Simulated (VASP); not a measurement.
# Si15BC16 (a cell with a defect) in VASP: further runs

The runs below take Si15BC16 (a cell with a defect) through relaxation of the atoms, with PBE.

Program: VASP 6.6.1. These are calculated values, not measurements. Logs are shortened: lines on timing, memory, paths and dates and some standing lists are left out, and cuts for length are marked.

### 1 The cell of the first run

The cell holds a defect, 32 atoms: a = 6.188 Å, b = 6.188 Å, c = 10.129 Å, α = 90.00°, β = 90.00°, γ = 120.00°.

### 2 Relaxation of the atoms, PBE

INCAR reads:

```
SYSTEM = Si15BC16
PREC = Accurate
ENCUT = 520
EDIFF = 1E-7
ISMEAR = -1
SIGMA = 0.01
LREAL = Auto
LASPH = .TRUE.
NELM = 120
ALGO = Normal
ISIF = 2
LWAVE = .FALSE.
LCHARG = .FALSE.
GGA = PE
IBRION = 2
NSW = 100
EDIFFG = -0.03
NELECT = 128.0
GGA_COMPAT = .FALSE.
NELMIN = 4
```

KPOINTS reads:

```
Automatic mesh
0
Gamma
  1 1 1
  0.25 0.25 0.25
```

POSCAR reads:

```
Si15BC16
1.0
    6.1879230300      0.0000000600      0.0000000000
   -3.0939615600      5.3588985100      0.0000000000
    0.0000000000      0.0000000000     10.1287833600
Si B C
15 1 16
Direct
    0.3333333300      0.1666666700      0.9378448600
    0.0000000000      0.0000000000      0.6879001300
    0.0000000000      0.0000000000      0.1879001300
    0.3333333300      0.6666666700      0.9378448600
    0.1666666700      0.8333333300      0.4378448600
    0.0000000000      0.5000000000      0.6879001300
    0.0000000000      0.5000000000      0.1879001300
    0.8333333300      0.1666666700      0.9378448600
    0.6666666700      0.3333333300      0.4378448600
    0.5000000000      0.0000000000      0.6879001300
    0.5000000000      0.0000000000      0.1879001300
    0.8333333300      0.6666666700      0.9378448600
    0.6666666700      0.8333333300      0.4378448600
    0.5000000000      0.5000000000      0.6879001300
    0.5000000000      0.5000000000      0.1879001300
    0.1666666700      0.3333333300      0.4378448600
    0.3333333300      0.1666666700      0.7498071200
    0.1666666700      0.3333333300      0.2498071200
    0.0000000000      0.0000000000      0.5004468900
    0.0000000000      0.0000000000      0.0004468900
    0.3333333300      0.6666666700      0.7498071200
    0.1666666700      0.8333333300      0.2498071200
    0.0000000000      0.5000000000      0.5004468900
    0.0000000000      0.5000000000      0.0004468900
    0.8333333300      0.1666666700      0.7498071200
    0.6666666700      0.3333333300      0.2498071200
    0.5000000000      0.0000000000      0.5004468900
    0.5000000000      0.0000000000      0.0004468900
    0.8333333300      0.6666666700      0.7498071200
    0.6666666700      0.8333333300      0.2498071200
    0.5000000000      0.5000000000      0.5004468900
    0.5000000000      0.5000000000      0.0004468900
```

Potentials or basis: VASP PAW PBE potentials, release 64 (Si, B, C).

On the command line:

```console
$ cat potpaw_PBE.64/Si/POTCAR potpaw_PBE.64/B/POTCAR potpaw_PBE.64/C/POTCAR > POTCAR
$ mpirun -np 1 vasp_std > vasp.out
```

OUTCAR:

```text
SYSTEM = Si15BC16
   PREC = Accurate
   ENCUT = 520
   EDIFF = 1E-7
   ISMEAR = -1
   LREAL = Auto
   LASPH = .TRUE.
   NELM = 120
   ISIF = 2
   GGA = PE
   IBRION = 2
   NSW = 100
   EDIFFG = -0.03
   NELECT = 128.0
   NELMIN = 4

 ion  position               nearest neighbor table
   1  0.333  0.167  0.938-  32 1.90  20 1.90  28 1.90  17 1.90   4 3.09   4 3.09   8 3.09   8 3.09
                            12 3.09  12 3.09  14 3.10   2 3.10  10 3.10  15 3.10   3 3.10  11 3.10
   2  0.000  0.000  0.688-  29 1.89  17 1.89  25 1.89  19 1.90   6 3.09   6 3.09  10 3.09  10 3.09
                            14 3.09  14 3.09  12 3.10   1 3.10   8 3.10  13 3.10   5 3.10
   3  0.000  0.000  0.188-  18 1.89  30 1.89  22 1.89  20 1.90   7 3.09   7 3.09  11 3.09  11 3.09
                            15 3.09  15 3.09  13 3.10   5 3.10  12 3.10   1 3.10   8 3.10
   4  0.333  0.667  0.938-  28 1.90  24 1.90  32 1.90  21 1.90   1 3.09   1 3.09  12 3.09  12 3.09
                             8 3.09   8 3.09  10 3.10   6 3.10  14 3.10  11 3.10   7 3.10  15 3.10
   5  0.167  0.833  0.438-  23 1.90  27 1.90  19 1.90  22 1.90  13 3.09  13 3.09   9 3.09   9 3.09
                             7 3.10  11 3.10   3 3.10   6 3.10  10 3.10   2 3.10
   6  0.000  0.500  0.688-  25 1.89  21 1.89  29 1.89  23 1.90   2 3.09   2 3.09  14 3.09  14 3.09
                            10 3.09  10 3.09   8 3.10   4 3.10  12 3.10   5 3.10   9 3.10
   7  0.000  0.500  0.188-  22 1.89  26 1.89  18 1.89  24 1.90   3 3.09   3 3.09  15 3.09  15 3.09
                            11 3.09  11 3.09   5 3.10   9 3.10   8 3.10   4 3.10  12 3.10
   8  0.833  0.167  0.938-  24 1.90  28 1.90  20 1.90  25 1.90  12 3.09  12 3.09   1 3.09   1 3.09
                             4 3.09   4 3.09   6 3.10  10 3.10   2 3.10   7 3.10  11 3.10   3 3.10
   9  0.667  0.333  0.438-  27 1.90  23 1.90  31 1.90  26 1.90  13 3.09  13 3.09   5 3.09   5 3.09
[... 16 lines left out ...]
  19  0.000  0.000  0.500-  16 1.90  13 1.90   5 1.90   2 1.90
  20  0.000  0.000  0.000-  12 1.90   1 1.90   8 1.90   3 1.90
  21  0.333  0.667  0.750-  10 1.89   6 1.89  14 1.89   4 1.90
[... 9 lines left out ...]
  31  0.500  0.500  0.500-  13 1.90  16 1.90   9 1.90  14 1.90
  32  0.500  0.500  0.000-   1 1.90  12 1.90   4 1.90  15 1.90

  LATTYP: Found a hexagonal cell.
 ALAT       =     6.1879230300
 C/A-ratio  =     1.6368631786

  Lattice vectors:

 A1 = (   6.1879230300,   0.0000000600,   0.0000000000)
 A2 = (  -3.0939615600,   5.3588985100,   0.0000000000)
 A3 = (   0.0000000000,   0.0000000000,  10.1287833600)

Analysis of symmetry for initial positions (statically):
=====================================================================
 Subroutine PRICEL returns:
 Original cell was already a primitive cell.

 Routine SETGRP: Setting up the symmetry group for a
 hexagonal supercell.

 Subroutine GETGRP returns: Found  6 space group operations
[... 182 lines left out ...]
   AEXX    =    0.0000 exact exchange contribution
   IVDW    =     0    specifies the selected vdW correction
   LEPSILON=     F    determine dielectric tensor
   LRPA    =     F    only Hartree local field effects (RPA)
 conjugate gradient relaxation of ions
 non-spin polarized calculation
  energy-cutoff  :      520.00
  volume of cell :      335.88
 maximum number of plane-waves:      9024
 NGX is ok and might be reduce to    48
   NGX = 23   NGY = 23   NGZ = 37

--------------------------------------- Ionic step        1  -------------------------------------------

 number of electron     128.0000004 magnetization

 Free energy of the ion-electron system (eV)
  ---------------------------------------------------
  ext. energy  EPLUGINS =         0.00000000
  ---------------------------------------------------
  free energy    TOTEN  =      -237.63529307 eV

  energy without entropy =     -237.63529307  energy(sigma->0) =     -237.63529307

------------------------ aborting loop because EDIFF is reached ----------------------------------------

  FORCE on cell =-STRESS in cart. coord.  units (eV):
  Direction    XX          YY          ZZ          XY          YZ          ZX
  --------------------------------------------------------------------------------------
  -------------------------------------------------------------------------------------
  Total       -2.0708330     -2.0708330      8.3183587     -0.0000000     -0.0000000      0.0000000
  in kB       -9.8782029     -9.8782029     39.6798942     -0.0000000     -0.0000000      0.0000000
  external PRESSURE =       6.6411628 kB  Pullay stress =       0.0000000 kB
[... 179 lines left out ...]
  FREE ENERGIE OF THE ION-ELECTRON SYSTEM (eV)
  ---------------------------------------------------
  free  energy   TOTEN  =      -238.0774759856 eV

  energy  without entropy=     -238.0774759856  energy(sigma->0) =     -238.07747599

[... ionic steps 4 to 9 ...]

--------------------------------------- Ionic step       10  -------------------------------------------

 number of electron     128.0000002 magnetization

------------------------ aborting loop because EDIFF is reached ----------------------------------------
[... 127 lines left out ...]
--------------------------------------- Ionic step       12  -------------------------------------------

 number of electron     128.0000002 magnetization

 Free energy of the ion-electron system (eV)
  ---------------------------------------------------
  ext. energy  EPLUGINS =         0.00000000
  ---------------------------------------------------
  free energy    TOTEN  =      -238.22260072 eV

  energy without entropy =     -238.22260072  energy(sigma->0) =     -238.22260072

 E-fermi :   7.4793     XC(G=0): -11.2873

 val. band max:        7.1887482678   @ k =   0.2500   0.2500   0.2500
 cond. band min:      11.1173095156   @ k =   0.2500   0.2500   0.2500
 fundamental gap:      3.9285612478
 Fermi energy:         7.4792854001

 k-point     1 :       0.2500    0.2500    0.2500
  band No.  band energies     occupation
      1      -6.8119      2.00000
      2      -6.1770      2.00000
      3      -5.8384      2.00000
      4      -5.7651      2.00000
      5      -5.2458      2.00000
      6      -5.1388      2.00000
[... 68 lines left out ...]
     75      13.2106      0.00000
     76      13.2885      0.00000
 [bands above 76 left out]

------------------------ aborting loop because EDIFF is reached ----------------------------------------

  FORCE on cell =-STRESS in cart. coord.  units (eV):
  Direction    XX          YY          ZZ          XY          YZ          ZX
  --------------------------------------------------------------------------------------
  -------------------------------------------------------------------------------------
  Total       -4.3338828     -4.3338828      7.4302966     -0.0000000      0.0000000      0.0000000
  in kB      -20.6733105    -20.6733105     35.4436966     -0.0000000      0.0000000      0.0000000
  external PRESSURE =      -1.9676415 kB  Pullay stress =       0.0000000 kB
[... 47 lines left out ...]
  FREE ENERGIE OF THE ION-ELECTRON SYSTEM (eV)
  ---------------------------------------------------
  free  energy   TOTEN  =      -238.2226007164 eV

  energy  without entropy=     -238.2226007164  energy(sigma->0) =     -238.22260072

 reached required accuracy - stopping structural energy minimisation
```

CONTCAR:

```text
Si15BC16
   1.00000000000000
     6.1879230300000003    0.0000000600000000    0.0000000000000000
    -3.0939615599999999    5.3588985100000004    0.0000000000000000
     0.0000000000000000    0.0000000000000000   10.1287833599999999
  Si              B               C
    15     1    16
Direct
     0.3329527209306238    0.1670472790693762    0.9373812861415636
     0.0015035921094276    0.0030071842188553    0.6821975245239528
     0.0023519551529010    0.0047039103058021    0.1921140272517944
     0.3329527209306238    0.6659054518612414    0.9373812861415636
     0.1653124679529448    0.8326562289764754    0.4388121157927376
     0.0015035921094276    0.4984964078905724    0.6821975245239528
[... 24 lines left out ...]
     0.4807514160908324    0.4903757080454162    0.4959994751648049
     0.4992216148517928    0.4996108074258964    0.0022375927913857

  0.00000000E+00  0.00000000E+00  0.00000000E+00
  0.00000000E+00  0.00000000E+00  0.00000000E+00
  0.00000000E+00  0.00000000E+00  0.00000000E+00
  0.00000000E+00  0.00000000E+00  0.00000000E+00
  0.00000000E+00  0.00000000E+00  0.00000000E+00
  0.00000000E+00  0.00000000E+00  0.00000000E+00
[... 24 lines left out ...]
  0.00000000E+00  0.00000000E+00  0.00000000E+00
  0.00000000E+00  0.00000000E+00  0.00000000E+00
```

It took 19 min on 1 thread of Intel Xeon 8259CL, shared host; peak memory 0.48 GiB.

What came out:

| Property | Result |
| --- | --- |
| Free energy | -238.2226 eV |
| Energy gained by relaxing | 18.4 meV/atom |
| Ionic steps | 12 |
| Largest force after relaxing | 0.018 eV/Å |

Forces on the atoms (eV/Å):
```
Si   0.001  0.000  0.006
Si   0.000  0.001  0.002
Si   0.000  0.008 -0.008
Si   0.000  0.001  0.006
Si  -0.004 -0.002  0.001
Si   0.001 -0.001  0.002
Si   0.007 -0.004 -0.008
Si  -0.001  0.000  0.006
Si   0.000  0.004  0.001
Si   0.000  0.000  0.016
Si   0.000  0.000 -0.018
Si   0.000  0.000  0.000
Si   0.004 -0.002  0.001
Si  -0.001 -0.001  0.002
Si  -0.007 -0.004 -0.008
B    0.000  0.000 -0.009
C   -0.001  0.001  0.001
C    0.000  0.000 -0.007
C    0.000  0.003 -0.001
C    0.000  0.005  0.002
C    0.000 -0.001  0.001
C    0.000  0.000  0.004
C    0.002 -0.001 -0.001
C    0.005 -0.003  0.002
C    0.001  0.001  0.001
C    0.000  0.000  0.004
C    0.000  0.000  0.016
C    0.000  0.000 -0.004
C    0.000  0.000 -0.012
C    0.000  0.000  0.004
C   -0.002 -0.001 -0.001
C   -0.005 -0.003  0.002
```

The path:
```tsv
step	energy change (eV)	largest force (eV/Å)	pressure (GPa)
1	0.0000	1.8663	0.66
2	-0.4295	1.5515	0.02
3	-0.4422	1.2250	0.07
4	-0.5384	0.5964	-0.25
5	-0.5640	0.3552	-0.20
6	-0.5826	0.1134	-0.19
7	-0.5827	0.1146	-0.19
8	-0.5866	0.0440	-0.20
9	-0.5866	0.0459	-0.20
10	-0.5872	0.0406	-0.20
11	-0.5872	0.0342	-0.20
12	-0.5873	0.0183	-0.20
```

Final structure:
```
Si B C
1.0
     6.18792    0.00000    0.00000
    -3.09396    5.35890    0.00000
     0.00000    0.00000   10.12878
Si B C
15 1 16
Direct
  0.33295 0.16705 0.93738
  0.00150 0.00301 0.68220
  0.00235 0.00470 0.19211
  0.33295 0.66591 0.93738
  0.16531 0.83266 0.43881
  0.00150 0.49850 0.68220
  0.00235 0.49765 0.19211
  0.83409 0.16705 0.93738
  0.66734 0.33469 0.43881
  0.50000 0.00000 0.68650
  0.50000 0.00000 0.18880
  0.83333 0.66667 0.93710
  0.66734 0.83266 0.43881
  0.49699 0.49850 0.68220
  0.49530 0.49765 0.19211
  0.16667 0.33333 0.43681
  0.33312 0.16688 0.75009
  0.16667 0.33333 0.26225
  0.00962 0.01925 0.49600
  0.00039 0.00078 0.00224
  0.33312 0.66624 0.75009
  0.16699 0.83350 0.25041
  0.00962 0.49038 0.49600
  0.00039 0.49961 0.00224
  0.83376 0.16688 0.75009
  0.66650 0.33301 0.25041
  0.50000 0.00000 0.50067
  0.50000 0.00000 0.00088
  0.83333 0.66667 0.74726
  0.66650 0.83350 0.25041
  0.48075 0.49038 0.49600
  0.49922 0.49961 0.00224
```

Caveat: the k points lie up to 1.17 Å⁻¹ apart, too coarse for converged energies, forces and pressures; the cell carries a net charge on a neutralising background, which shifts energy and pressure; the cell is charged against a uniform background, so pressure and absolute levels hang on convention.

### 3 Relaxation of the atoms, PBE

INCAR reads:

```
PREC = Accurate
ENCUT = 520
EDIFF = 1E-7
ISMEAR = -1
SIGMA = 0.01
LREAL = Auto
LASPH = T
NELM = 120
ALGO = Normal
ISIF = 2
LWAVE = F
LCHARG = F
GGA = PE
IBRION = 2
NSW = 100
EDIFFG = -0.03
GGA_COMPAT = F
NELMIN = 4
```

KPOINTS is that of step 2.

POSCAR is that of step 2.

Potentials or basis: VASP PAW PBE potentials, release 64 (Si, B, C).

On the command line:

```console
$ cat potpaw_PBE.64/Si/POTCAR potpaw_PBE.64/B/POTCAR potpaw_PBE.64/C/POTCAR > POTCAR
$ mpirun -np 1 vasp_std > vasp.out
```

Wall time 19 min (1 thread of Intel Xeon 8259CL, shared host); peak memory 0.48 GiB.

It converged, with:

```
Free energy                  : -245.4188 eV
Energy gained by relaxing    : 17.6 meV/atom
Ionic steps                  : 10
Pressure after relaxing      : -5.4 GPa
Largest force after relaxing : 0.026 eV/Å
Band gap on the k mesh       : zero (an odd number of electrons rules out a gap without spin polarisation)
```

Forces in eV/Å, atoms in the order of the input:
```
Si   0.001 -0.001 -0.005
Si   0.000  0.008 -0.007
Si   0.000  0.005  0.004
Si   0.000  0.001 -0.005
Si  -0.004 -0.002  0.002
Si   0.007 -0.004 -0.007
Si   0.004 -0.003  0.004
Si  -0.001 -0.001 -0.005
Si   0.000  0.005  0.002
Si   0.000  0.000  0.019
Si   0.000  0.000 -0.013
Si   0.000  0.000  0.008
Si   0.004 -0.002  0.002
Si  -0.007 -0.004 -0.007
Si  -0.004 -0.003  0.004
B    0.000  0.000 -0.018
C    0.000  0.000  0.008
C    0.000  0.000 -0.020
C    0.000  0.003  0.004
C    0.000  0.006  0.005
C    0.000 -0.001  0.008
C   -0.003 -0.002 -0.001
C    0.003 -0.002  0.004
C    0.005 -0.003  0.005
C    0.000  0.000  0.008
C    0.000  0.003 -0.001
C    0.000  0.000  0.019
C    0.000  0.000  0.001
C    0.000  0.000 -0.026
C    0.003 -0.002 -0.001
C   -0.003 -0.002  0.004
C   -0.005 -0.003  0.005
```

Stress tensor (GPa, compression positive):
```
-6.54  0.00  0.00
 0.00 -6.54  0.00
 0.00  0.00 -3.09
```

The path:
```csv
step,energy change (eV),largest force (eV/Å),pressure (GPa)
1,0.0000,1.9358,-4.51
2,-0.4832,0.8024,-5.20
3,-0.4976,1.0054,-5.27
4,-0.5322,0.3976,-5.39
5,-0.5468,0.2089,-5.37
6,-0.5598,0.0752,-5.37
7,-0.5600,0.0849,-5.37
8,-0.5620,0.0387,-5.38
9,-0.5620,0.0387,-5.38
10,-0.5622,0.0259,-5.39
```

Final structure:
```cif
data_structure
_symmetry_space_group_name_H-M 'P 1'
_symmetry_Int_Tables_number 1
_cell_length_a 6.1879
_cell_length_b 6.1879
_cell_length_c 10.1288
_cell_angle_alpha 90.000
_cell_angle_beta 90.000
_cell_angle_gamma 120.000
_cell_volume 335.88
loop_
_atom_site_label
_atom_site_type_symbol
_atom_site_fract_x
_atom_site_fract_y
_atom_site_fract_z
_atom_site_occupancy
Si1 Si 0.33298 0.16702 0.93790 1
Si2 Si 0.00159 0.00318 0.68333 1
Si3 Si 0.00194 0.00389 0.19232 1
Si4 Si 0.33298 0.66596 0.93790 1
Si5 Si 0.16630 0.83315 0.43873 1
Si6 Si 0.00159 0.49841 0.68333 1
Si7 Si 0.00194 0.49806 0.19232 1
Si8 Si 0.83404 0.16702 0.93790 1
Si9 Si 0.66685 0.33370 0.43873 1
Si10 Si 0.50000 0.00000 0.68692 1
Si11 Si 0.50000 0.00000 0.18873 1
Si12 Si 0.83333 0.66667 0.93776 1
Si13 Si 0.66685 0.83315 0.43873 1
Si14 Si 0.49682 0.49841 0.68333 1
Si15 Si 0.49611 0.49806 0.19232 1
B1 B 0.16667 0.33333 0.44061 1
C1 C 0.33308 0.16692 0.74934 1
C2 C 0.16667 0.33333 0.26122 1
C3 C 0.01019 0.02037 0.49511 1
C4 C 0.00042 0.00084 0.00175 1
C5 C 0.33308 0.66617 0.74934 1
C6 C 0.16690 0.83345 0.25005 1
C7 C 0.01019 0.48981 0.49511 1
C8 C 0.00042 0.49958 0.00175 1
C9 C 0.83383 0.16692 0.74934 1
C10 C 0.66655 0.33310 0.25005 1
C11 C 0.50000 0.00000 0.50048 1
C12 C 0.50000 0.00000 0.00028 1
C13 C 0.83333 0.66667 0.74639 1
C14 C 0.66655 0.83345 0.25005 1
C15 C 0.47963 0.48981 0.49511 1
C16 C 0.49916 0.49958 0.00175 1
```

Levels at points of the mesh, in eV from the Fermi level:
```tsv
k point	band 61	band 62	band 63	band 64	band 65	band 66
(0.25, 0.25, 0.25)	-0.64	-0.53	-0.36	0.00	4.00	4.28
```

Caveat: the k points lie up to 1.17 Å⁻¹ apart, too coarse for converged energies and pressures of a metal; an odd number of electrons without spin polarisation forces a metal; a magnetic or distorted state may lie lower.

The gap in the log of VASP goes by the Fermi energy; the results here count the filled bands.